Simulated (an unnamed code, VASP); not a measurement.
# Al36Ga12N47 (V_N hop (3.1 A)): VASP beside the unnamed code

Aim: how closely do two programs agree when they are given the same cell, functional and k mesh? The cell is taken from a series of runs on this material, whose earlier steps may have relaxed, scaled, displaced or heated it; both programs get it as it stands.

Method: plane waves, with VASP 6.6.1 beside it; r2SCAN, in the unnamed code.

## (1) The starting structure

The cell holds 95 atoms: 36 Al, 12 Ga and 47 N. Cell: a = 10.087 Å, b = 9.390 Å, c = 10.836 Å, α = 90.0°, β = 90.0°, γ = 90.0°. It derives from Al3GaN4 (Al3GaN4 (Pm)). Nearest the centre at fractional (0.558, 0.583, 0.708): N92 at 0.54 Å, Al36 at 1.28 Å, Al28 at 2.31 Å, Al29 at 2.35 Å, Ga48 at 2.35 Å, Al30 at 2.36 Å, N72 at 2.70 Å, N95 at 2.77 Å.

## (2) the unnamed code: single point, r2SCAN

The unnamed code runs on its default PAW (the set named soft_2) files.

With cell and atoms fixed, the geometry can't cause a difference; cores, projectors, grids and the points listed under the comparison can.

input.yaml

```yaml
crystal:
  lattice:
    - [10.08692303, 0.0, 0.00025291]
    - [0.0, 9.39015873, 0.0]
    - [-0.00644803, 0.0, 10.83602103]
  atoms:
    - { symbol: Al, position: [0.24877858, 0.16616498, 0.08391262] }
    - { symbol: Al, position: [-0.00021308, 0.16898338, 0.41757081] }
    - { symbol: Al, position: [1.292e-05, 8.254e-05, 0.16570566] }
    - { symbol: Ga, position: [0.24866633, 0.00245835, 0.33271167] }
    - { symbol: "N", position: [0.05494515, 0.00207554, 0.3330418] }
    - { symbol: "N", position: [0.06077185, 0.16702188, 0.08446096] }
    - { symbol: "N", position: [0.31158726, 0.16969424, 0.4192068] }
    - { symbol: "N", position: [0.31082798, -0.00056328, 0.1629007] }
    - { symbol: Al, position: [0.25168024, 0.1711306, 0.5835506] }
    - { symbol: Al, position: [0.00196075, 0.16536085, 0.91785839] }
    - { symbol: Al, position: [-5.613e-05, 0.0027848, 0.66528541] }
    - { symbol: Ga, position: [0.24882557, -0.00216546, 0.83167318] }
    - { symbol: "N", position: [0.05512926, -0.00194337, 0.83260048] }
    - { symbol: "N", position: [0.06194724, 0.16995182, 0.58383205] }
    - { symbol: "N", position: [0.31007086, 0.16312121, 0.92051699] }
    - { symbol: "N", position: [0.31181048, 0.00294844, 0.6620076] }
    - { symbol: Al, position: [0.25259795, 0.50017003, 0.07980971] }
    - { symbol: Al, position: [-0.00394834, 0.50194738, 0.41948498] }
    - { symbol: Al, position: [-0.00024726, 0.33453354, 0.16531117] }
    - { symbol: Ga, position: [0.24760533, 0.33521652, 0.33066409] }
    - { symbol: "N", position: [0.05307515, 0.33620175, 0.33311942] }
    - { symbol: "N", position: [0.06272229, 0.50017949, 0.08163666] }
    - { symbol: "N", position: [0.31006569, 0.50155958, 0.41712874] }
    - { symbol: "N", position: [0.31154512, 0.33360948, 0.16099012] }
    - { symbol: Al, position: [0.24909619, 0.50082336, 0.58122185] }
    - { symbol: Al, position: [-0.00022911, 0.49996852, 0.91609841] }
    - { symbol: Al, position: [-0.00096832, 0.3358042, 0.66628799] }
    - { symbol: Ga, position: [0.25154004, 0.33239953, 0.83285356] }
    - { symbol: "N", position: [0.05687568, 0.33270644, 0.83316903] }
    - { symbol: "N", position: [0.06100587, 0.50161327, 0.58386958] }
    - { symbol: "N", position: [0.3199606, 0.5004642, 0.91585102] }
    - { symbol: "N", position: [0.31596549, 0.33807055, 0.6632458] }
    - { symbol: Al, position: [0.24955266, 0.83305283, 0.08248571] }
    - { symbol: Al, position: [-0.00089186, 0.83526618, 0.41650077] }
    - { symbol: Al, position: [0.00043963, 0.66609269, 0.16506874] }
    - { symbol: Ga, position: [0.24765099, 0.66815806, 0.33093833] }
    - { symbol: "N", position: [0.05333444, 0.66755634, 0.33305471] }
    - { symbol: "N", position: [0.06058307, 0.83334362, 0.08246749] }
    - { symbol: "N", position: [0.31199891, 0.83489522, 0.41794536] }
    - { symbol: "N", position: [0.31098125, 0.66652504, 0.16117093] }
    - { symbol: Al, position: [0.24811785, 0.83849573, 0.58071616] }
    - { symbol: Al, position: [-0.00146776, 0.83089297, 0.91617849] }
    - { symbol: Al, position: [0.00193344, 0.66984173, 0.66531471] }
    - { symbol: Ga, position: [0.25194802, 0.66534691, 0.83082298] }
    - { symbol: "N", position: [0.05813165, 0.66598042, 0.83230338] }
    - { symbol: "N", position: [0.06087729, 0.83699986, 0.58215024] }
    - { symbol: "N", position: [0.31501319, 0.83133267, 0.91870655] }
    - { symbol: "N", position: [0.30879454, 0.67066226, 0.65861104] }
    - { symbol: Al, position: [0.75030898, 0.16559041, 0.08512871] }
    - { symbol: Al, position: [0.49969197, 0.17269421, 0.41874975] }
    - { symbol: Al, position: [0.49965726, 0.00015998, 0.16947198] }
    - { symbol: Ga, position: [0.74926243, 0.00250736, 0.33357597] }
    - { symbol: "N", position: [0.55514703, 0.0049232, 0.33528577] }
    - { symbol: "N", position: [0.56138785, 0.16309556, 0.08748367] }
    - { symbol: "N", position: [0.81186405, 0.16917355, 0.42082017] }
    - { symbol: "N", position: [0.81162554, -0.00107651, 0.1640277] }
    - { symbol: Al, position: [0.7493528, 0.17084776, 0.58434789] }
    - { symbol: Al, position: [0.4977117, 0.15294165, 0.9240274] }
    - { symbol: Al, position: [0.50044935, 0.00408776, 0.66584234] }
    - { symbol: Ga, position: [0.75042488, -0.00240912, 0.83373233] }
    - { symbol: "N", position: [0.55598683, -0.0073004, 0.83247708] }
    - { symbol: "N", position: [0.56067442, 0.1750664, 0.58567226] }
    - { symbol: "N", position: [0.81520814, 0.16217292, 0.92251175] }
    - { symbol: "N", position: [0.81078251, 0.00383404, 0.66325744] }
    - { symbol: Al, position: [0.75005316, 0.49994463, 0.08280313] }
    - { symbol: Al, position: [0.49897922, 0.50448405, 0.41351517] }
    - { symbol: Al, position: [0.5007402, 0.33374009, 0.16254965] }
    - { symbol: Ga, position: [0.74862374, 0.33682344, 0.33509342] }
    - { symbol: "N", position: [0.55455386, 0.33694021, 0.33071177] }
    - { symbol: "N", position: [0.56146498, 0.50022529, 0.0770568] }
    - { symbol: "N", position: [0.80606302, 0.50261343, 0.42797393] }
    - { symbol: "N", position: [0.81064845, 0.33393017, 0.16417895] }
    - { symbol: Al, position: [0.74043077, 0.50712415, 0.59768925] }
    - { symbol: Al, position: [0.50969553, 0.49031544, 0.90401307] }
    - { symbol: Al, position: [0.50584925, 0.34101625, 0.67971901] }
    - { symbol: Ga, position: [0.74922149, 0.32729665, 0.83650571] }
    - { symbol: "N", position: [0.55765359, 0.30868342, 0.84447392] }
    - { symbol: "N", position: [0.81203744, 0.49813272, 0.91946027] }
    - { symbol: "N", position: [0.8098071, 0.33589678, 0.66560441] }
    - { symbol: Al, position: [0.75051725, 0.83209425, 0.08430119] }
    - { symbol: Al, position: [0.49982921, 0.8367885, 0.41320954] }
    - { symbol: Al, position: [0.49992986, 0.66554172, 0.16122043] }
    - { symbol: Ga, position: [0.74859591, 0.66762542, 0.33427546] }
    - { symbol: "N", position: [0.55470355, 0.67075877, 0.32775029] }
    - { symbol: "N", position: [0.56154955, 0.8349992, 0.08605967] }
    - { symbol: "N", position: [0.81167473, 0.83560892, 0.41955065] }
    - { symbol: "N", position: [0.8116355, 0.66539362, 0.16404323] }
    - { symbol: Al, position: [0.751262, 0.83707408, 0.58333005] }
    - { symbol: Al, position: [0.503014, 0.83181807, 0.92122011] }
    - { symbol: Al, position: [0.49233803, 0.66572673, 0.63688995] }
    - { symbol: Ga, position: [0.73838859, 0.65999804, 0.82934638] }
    - { symbol: "N", position: [0.58314361, 0.53889732, 0.72991692] }
    - { symbol: "N", position: [0.56125505, 0.83871326, 0.57969373] }
    - { symbol: "N", position: [0.80975266, 0.82864002, 0.91946648] }
    - { symbol: "N", position: [0.81541738, 0.67469067, 0.6637903] }
basis:
  ecutwfc: 500
  xc_grid: 2
hamiltonian:
  xc: r2scan
kpoints:
  mp_grid: { grid: [1, 1, 1], shift: [0.25, 0.25, 0.25] }
magnetization:
  spin_polarized: true
  initial_magnetization: 1
  spin_locking: { lock_magnetization: hard }
scf:
  occupations: { method: fixed }
  max_iter: 150
output:
  forces: true
  eigenvalues: true
checkpoint:
  write: "../q0_M1.top.r2scan.run"
  compress: false
  write_wavefunctions: false
  write_every: 100000
```

Started as:

```
$ dft run input.yaml --threads 32 --pin off --max-ram 84787MiB --backend cuda --events-out ev --progress --plain --runs-dir out --max-vram 78GiB
```

Log:

```text
Warning: This run holds its total moment fixed (magnetization.spin_locking.lock_magnetization: hard) and mixes its density by anderson or broyden (scf.mixing.algorithm, typed or taken by auto). Slabs  [...]
Engine: dft, aarch64-unknown-linux-gnu
[...]
Pseudopotential: Al, paw, valence charge 3, recommended cutoff 500 eV (meta_gga), Al.paw
Pseudopotential: Ga, paw, valence charge 13, recommended cutoff 500 eV (meta_gga), Ga.paw
Pseudopotential: N, paw, valence charge 5, recommended cutoff 500 eV (meta_gga), N.paw
Functional definition: r2SCAN
[...]
Crystal: 95 atoms, lattice volume = 1026.364 Å³
Basis set: ecut = 500 eV, 25977 PW (Γ), exchange–correlation on 150×144×160 points (8 copies of the dense FFT grid, shifted against one another)
Bands: 345, of which v1, the nominal top of the filled ones, is band 250 counted from 1 (249 counted from 0)
[...]
Space group: P1 (ITA 1), of the structure as read, at distance tolerance 1.0e-4 Å
[...]
k-points: 1
[...]
Functional: x = r2scan, c = r2scan; τ floored in thin density (d = 2e-4 eV/Å³)
SCF iter   1: F=—  HF=-83186.803982 eV  |F-HF|=—  |Δ(HF+E_count)|=         —  Δρ=6.38e-2 (↑6.32e-2 ↓6.38e-2)  dr2=1.83e2  dr2_τ=5.56e0  dr2_m=6.59e-2  M=1.000 μB ∫|m|=1.022 μB  β_m=1.20  ethr=3.10e-3  [...]
[...]
spin=Collinear: Resta preconditioning applied to the charge; magnetization (m = ρ↑ − ρ↓) channel mixes plain (no charge-response kernel on spin).
SCF iter   2: F=—  HF=-83152.310894 eV  |F-HF|=—  |Δ(HF+E_count)|=    3.45e1  Δρ=3.53e-2 (↑3.53e-2 ↓3.51e-2)  dr2=5.39e1  dr2_τ=4.16e-1  dr2_m=3.07e-3  M=1.000 μB ∫|m|=1.163 μB  β_m=1.20  ethr=3.10e-3 [...]
[...]
SCF 1 converged in 16 iterations: F = -83147.476450 eV  dr2 = 4.98e-9
[...]
SCF converged after 16 iterations
[...]
```

It took 1.9 s on 1 × NVIDIA GB200 (shared by up to 2 runs) with 32 threads of Arm Neoverse V2, shared host; peak memory 1.6 GiB.

## (3) VASP: single point, r2SCAN

The same cell, functional and mesh now go to VASP, with its own data sets.

Lines of VASP's logs that name or quote its potential files are left out.

INCAR

```
SYSTEM = Al36Ga12N47
PREC = Accurate
ENCUT = 580
EDIFF = 1E-06
NELM = 200
ISMEAR = 0
SIGMA = 0.01
LREAL = Auto
ALGO = Normal
METAGGA = R2SCAN
LASPH = .TRUE.
NBANDS = 320
ISPIN = 2
MAGMOM = 0 0 -0 -0 -0 0 -0 0 0 0 -0 -0 0 0 0 -0 0 -0 -0 0 0 0 0 0 0 0.01 0 -0 -0 0 -0 0 0 -0 0.04 0.01 0 0 0 0 0 0 -0 -0 0 0 -0 0.01 0 0 -0 0 0 0 0 -0 0 -0 0.01 0 -0 -0 0 -0 0 0 0 -0 0 -0 0.02 0.01 0 0 0 0 0.02 -0.01 0 0 0 0.01 0 -0 0 -0 -0 0.02 0.03 -0 0 0.16 0.01 0.04 -0
LORBIT = 11
LWAVE = .FALSE.
LCHARG = .FALSE.
ISIF = 2
ISYM = 0
NUPDOWN = 1
GGA_COMPAT = .FALSE.
LMIXTAU = .TRUE.
NCORE = 2
```

POSCAR

```
Al36Ga12N47
1.0
   10.0869230277      0.0000000000      0.0002529055
    0.0000000000      9.3901587298      0.0000000000
   -0.0064480299      0.0000000000     10.8360210313
Al Ga N
36 12 47
Direct
    0.2487785835      0.1661649764      0.0839126179
    0.9997869225      0.1689833818      0.4175708085
[... 7 atom lines left out ...]
    0.2490961910      0.5008233574      0.5812218458
[... 5 atom lines left out ...]
    0.2481178537      0.8384957252      0.5807161590
[... 1 atom line left out ...]
    0.0019334418      0.6698417258      0.6653147106
[... 3 atom lines left out ...]
    0.7493527959      0.1708477611      0.5843478938
    0.4977117020      0.1529416455      0.9240274027
    0.5004493456      0.0040877561      0.6658423405
    0.7500531581      0.4999446278      0.0828031348
    0.4989792220      0.5044840499      0.4135151673
[... 1 atom line left out ...]
    0.7404307740      0.5071241482      0.5976892532
    0.5096955267      0.4903154370      0.9040130659
    0.5058492493      0.3410162500      0.6797190055
[... 1 atom line left out ...]
    0.4998292128      0.8367885011      0.4132095432
    0.4999298579      0.6655417245      0.1612204271
    0.7512619950      0.8370740819      0.5833300486
    0.5030139998      0.8318180699      0.9212201143
    0.4923380300      0.6657267333      0.6368899536
[... 3 atom lines left out ...]
    0.2515400424      0.3323995312      0.8328535628
[... 1 atom line left out ...]
    0.2519480177      0.6653469080      0.8308229789
[... 1 atom line left out ...]
    0.7504248841      0.9975908831      0.8337323310
[... 1 atom line left out ...]
    0.7492214889      0.3272966529      0.8365057094
    0.7485959065      0.6676254162      0.3342754558
    0.7383885855      0.6599980441      0.8293463797
[... 7 atom lines left out ...]
    0.3118104838      0.0029484402      0.6620076034
[... 2 atom lines left out ...]
    0.3100656857      0.5015595793      0.4171287433
[... 3 atom lines left out ...]
    0.3199605999      0.5004641977      0.9158510215
    0.3159654945      0.3380705498      0.6632457952
[... 2 atom lines left out ...]
    0.3119989102      0.8348952167      0.4179453627
[... 3 atom lines left out ...]
    0.3150131889      0.8313326747      0.9187065452
    0.3087945432      0.6706622574      0.6586110419
[... 4 atom lines left out ...]
    0.5559868278      0.9926995993      0.8324770780
    0.5606744165      0.1750664026      0.5856722566
[... 1 atom line left out ...]
    0.8107825117      0.0038340395      0.6632574366
    0.5545538614      0.3369402090      0.3307117693
    0.5614649847      0.5002252899      0.0770567959
    0.8060630194      0.5026134296      0.4279739306
[... 1 atom line left out ...]
    0.5576535865      0.3086834191      0.8444739216
    0.8120374392      0.4981327219      0.9194602728
    0.8098071014      0.3358967751      0.6656044054
    0.5547035536      0.6707587651      0.3277502865
    0.5615495535      0.8349992002      0.0860596719
    0.8116747336      0.8356089185      0.4195506522
[... 1 atom line left out ...]
    0.5831436067      0.5388973240      0.7299169222
    0.5612550452      0.8387132613      0.5796937322
    0.8097526603      0.8286400154      0.9194664798
    0.8154173801      0.6746906685      0.6637903045
```

KPOINTS

```
Points of the shifted mesh
1
Reciprocal
 0.2500000000  0.2500000000  0.2500000000 1
```

PAW data sets: Al, Ga_d and N (PBE family, release 64).

Started as:

```
$ mpirun -np 8 vasp_std
```

Log:

```text
[banner, memory and clock lines left out]
running    8 mpi-ranks, on    1 nodes
[...]
|                                                                             |
|               ----> ADVICE to this user running VASP <----                  |
|                                                                             |
|     You enforced a specific xc type in the INCAR file but a different       |
|     [... a line on the potential file left out ...]
|     I HOPE YOU KNOW WHAT YOU ARE DOING!                                     |
|                                                                             |

 LDA part: xc-table for (None), standard interpolation
 POSCAR, INCAR and KPOINTS ok, starting setup
[...]
entering main loop
       N       E                     dE             d eps       ncg     rms          rms(c)
DAV:   1     0.740410877860E+04    0.74041E+04   -0.19931E+05  1288   0.219E+03
DAV:   2     0.119451230746E+04   -0.62096E+04   -0.57747E+04  1288   0.642E+02
DAV:   3    -0.888602165613E+03   -0.20831E+04   -0.19190E+04  1816   0.268E+02
DAV:   4    -0.113508381821E+04   -0.24648E+03   -0.24299E+03  1768   0.995E+01
[...]
DAV:  26    -0.936050411196E+03    0.27104E-05   -0.14685E-05  1552   0.402E-02    0.112E-02
DAV:  27    -0.936050413006E+03   -0.18101E-05   -0.17268E-05  1232   0.106E-02    0.110E-02
DAV:  28    -0.936050413119E+03   -0.11326E-06   -0.51989E-07   736   0.269E-03
   1 F= -.93605041E+03 E0= -.93605041E+03  d E =-.359331E-13  mag=     1.0000
```

Parts of OUTCAR (step 3):

```text
  FREE ENERGIE OF THE ION-ELECTRON SYSTEM (eV)
  ---------------------------------------------------
  free  energy   TOTEN  =      -936.0504131190 eV

  energy  without entropy=     -936.0504131190  energy(sigma->0) =     -936.05041312

 magnetization (x)
# of ion       s       p       d       tot
------------------------------------------
    1        0.000  -0.000   0.000   0.000
    2        0.000   0.000   0.000   0.000
    3       -0.000  -0.000   0.000  -0.000
    4       -0.000  -0.000   0.000  -0.000
    5       -0.000  -0.000   0.000  -0.000
    6        0.000   0.000   0.000   0.000
    7       -0.000  -0.000   0.000  -0.000
    8        0.000   0.000   0.000   0.000
    9        0.000   0.000   0.000   0.000
   10        0.000  -0.000   0.000   0.000
   11       -0.000  -0.000   0.000  -0.000
   12       -0.000  -0.000   0.000  -0.000
   13        0.000   0.001   0.000   0.001
[...]
--------------------------------------------------
tot          0.070   0.400   0.013   0.482
```

The run ends at a pressure of -0.64 GPa, with forces up to 0.27 eV/Å.

## (4) Side by side

Known differences besides the potentials themselves: VASP starts from the moments at which the unnamed code ended; VASP keeps PBE cores, the unnamed code makes them for the functional; fixed occupations in the unnamed code, narrow Gaussian smearing in VASP; the cutoff is 500 eV in the unnamed code and 580 eV in VASP (PREC = Accurate, projectors in real space); site moments are counted in spheres of each program's own size. Total energies have different zeros and are not compared.

Compared:

```csv
quantity,unnamed code,VASP,difference
"total moment, fixed by the input (μB)",1.00,1.00,0.00
moment on N92 (μB),0.16,0.16,0.00
moment on Al35 (μB),0.04,0.08,-0.05
```

Forces on 9 of the 95 atoms, those with the largest forces and the largest differences (eV/Å; atoms numbered as in POSCAR):

```csv
atom,"unnamed code x, y, z","VASP x, y, z"
Al29,"-0.033, -0.166, -0.027","-0.047, -0.168, -0.029"
Al35,"-0.074, 0.215, 0.122","-0.095, 0.221, 0.126"
N51,"0.038, 0.002, 0.073","0.094, 0.003, 0.149"
N55,"0.043, -0.023, 0.075","0.089, -0.023, 0.153"
N59,"-0.001, -0.012, 0.038","0.052, -0.012, 0.121"
N75,"0.034, 0.001, 0.064","0.090, 0.001, 0.141"
N86,"0.044, -0.001, 0.076","0.102, 0.003, 0.150"
N90,"0.042, 0.004, 0.067","0.097, 0.004, 0.142"
N92,"-0.090, 0.211, 0.027","-0.107, 0.187, 0.014"
```

The forces differ by 29 meV/Å r.m.s., which is 48.6 % of the r.m.s. force of 0.059 eV/Å (both taken over all components).

## (5) Outcome

| Property | Result |
| --- | --- |
| r.m.s. force difference (single point, r2SCAN) | 29 meV/Å |

What this shows: The r.m.s. force difference is 29 meV/Å (single point, r2SCAN), beyond the 12 meV/Å picked in this series as the mark of a large difference. What causes the difference of the single point, r2SCAN pair stays open here. How closely two codes agree says nothing of how well the functional describes the real material.

[Lines on the potential files, build, host, timing and source positions are cut from VASP's logs without a mark.]

[Logs are printed without paths, hosts, clocks, repeated set-up lines and the standing remarks that a program may print on its own settings, such as how far it seeks lower states.]

[Hosts, paths, dates, database ids (printed as entryN), source tags and the programs' standing remarks are cut or masked in the printed files.]

[VASP runs that did not converge can be left out without a line of their own.]
